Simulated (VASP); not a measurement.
A run of VASP 6.6.1:

Contents of INCAR:

```
ALGO = Fast ; EDIFF = 1E-6
ENCUT = 520 ; GGA = PE
ISIF = 2 ; ISMEAR = -1
LASPH = T ; LCHARG = F
LREAL = Auto ; LWAVE = F
NBANDS = 87 ; NELM = 60
PREC = Accurate ; SIGMA = 0.0388
```

File KPOINTS:

```
Automatic mesh
0
Gamma
  2 2 1
  0.5 0.5 0
```

File POSCAR:

```
K3BrCl2
1.0
    6.8049572911     -3.9288439239      0.0000000000
    0.0000000001      7.8576878477      0.0000000000
    0.0000000000      0.0000000000     11.1281813223
K Br Cl
9 3 6
Direct
    0.0154416840     -0.0009257219      0.5041657606
    0.6160385467      0.3090620738      0.5064029635
    0.3784646824      0.7165218035      0.4899504099
    0.0171873231      0.3121881853      0.1889007682
    0.6653101271      0.6699666304      0.1745435255
    0.3009752908      0.9743423372      0.1558368748
    0.3205491095      0.3231766737      0.7989766470
   -0.0145418988      0.6385026036      0.8366225109
    0.6692149275      1.0133806733      0.8507019005
   -0.0033472657      0.0087459717     -0.0048550611
    0.6730422843      0.3359695804      0.0062585249
    0.3403849430      0.6550377687      0.0097094931
    0.0389745282      0.3970665288      0.6433892289
    0.6655367266      0.6571425366      0.6658093345
    0.3153067548      0.9831397197      0.6760752527
    0.3341968072      0.3299519077      0.3400734487
    0.0001144754      0.6589488990      0.3189293827
    0.6577380002      1.0225969905      0.3239454764
```

Potentials or basis: VASP PAW PBE potentials, release 64 (K_sv, Br, Cl).

Run with:

```sh
$ cat potpaw_PBE.64/K_sv/POTCAR potpaw_PBE.64/Br/POTCAR potpaw_PBE.64/Cl/POTCAR > POTCAR
$ mpirun -np 1 vasp_std > vasp.out
```

Hardware: 1 thread of AMD EPYC 7R13 Processor (Zen 3), with other jobs on the host.

Estimate the wall time of this run.

It took 29 min on 1 thread of AMD EPYC 7R13 Processor (Zen 3) (shared host), peak memory 0.7 GiB. Counts: scf iterations 23, k points 6.
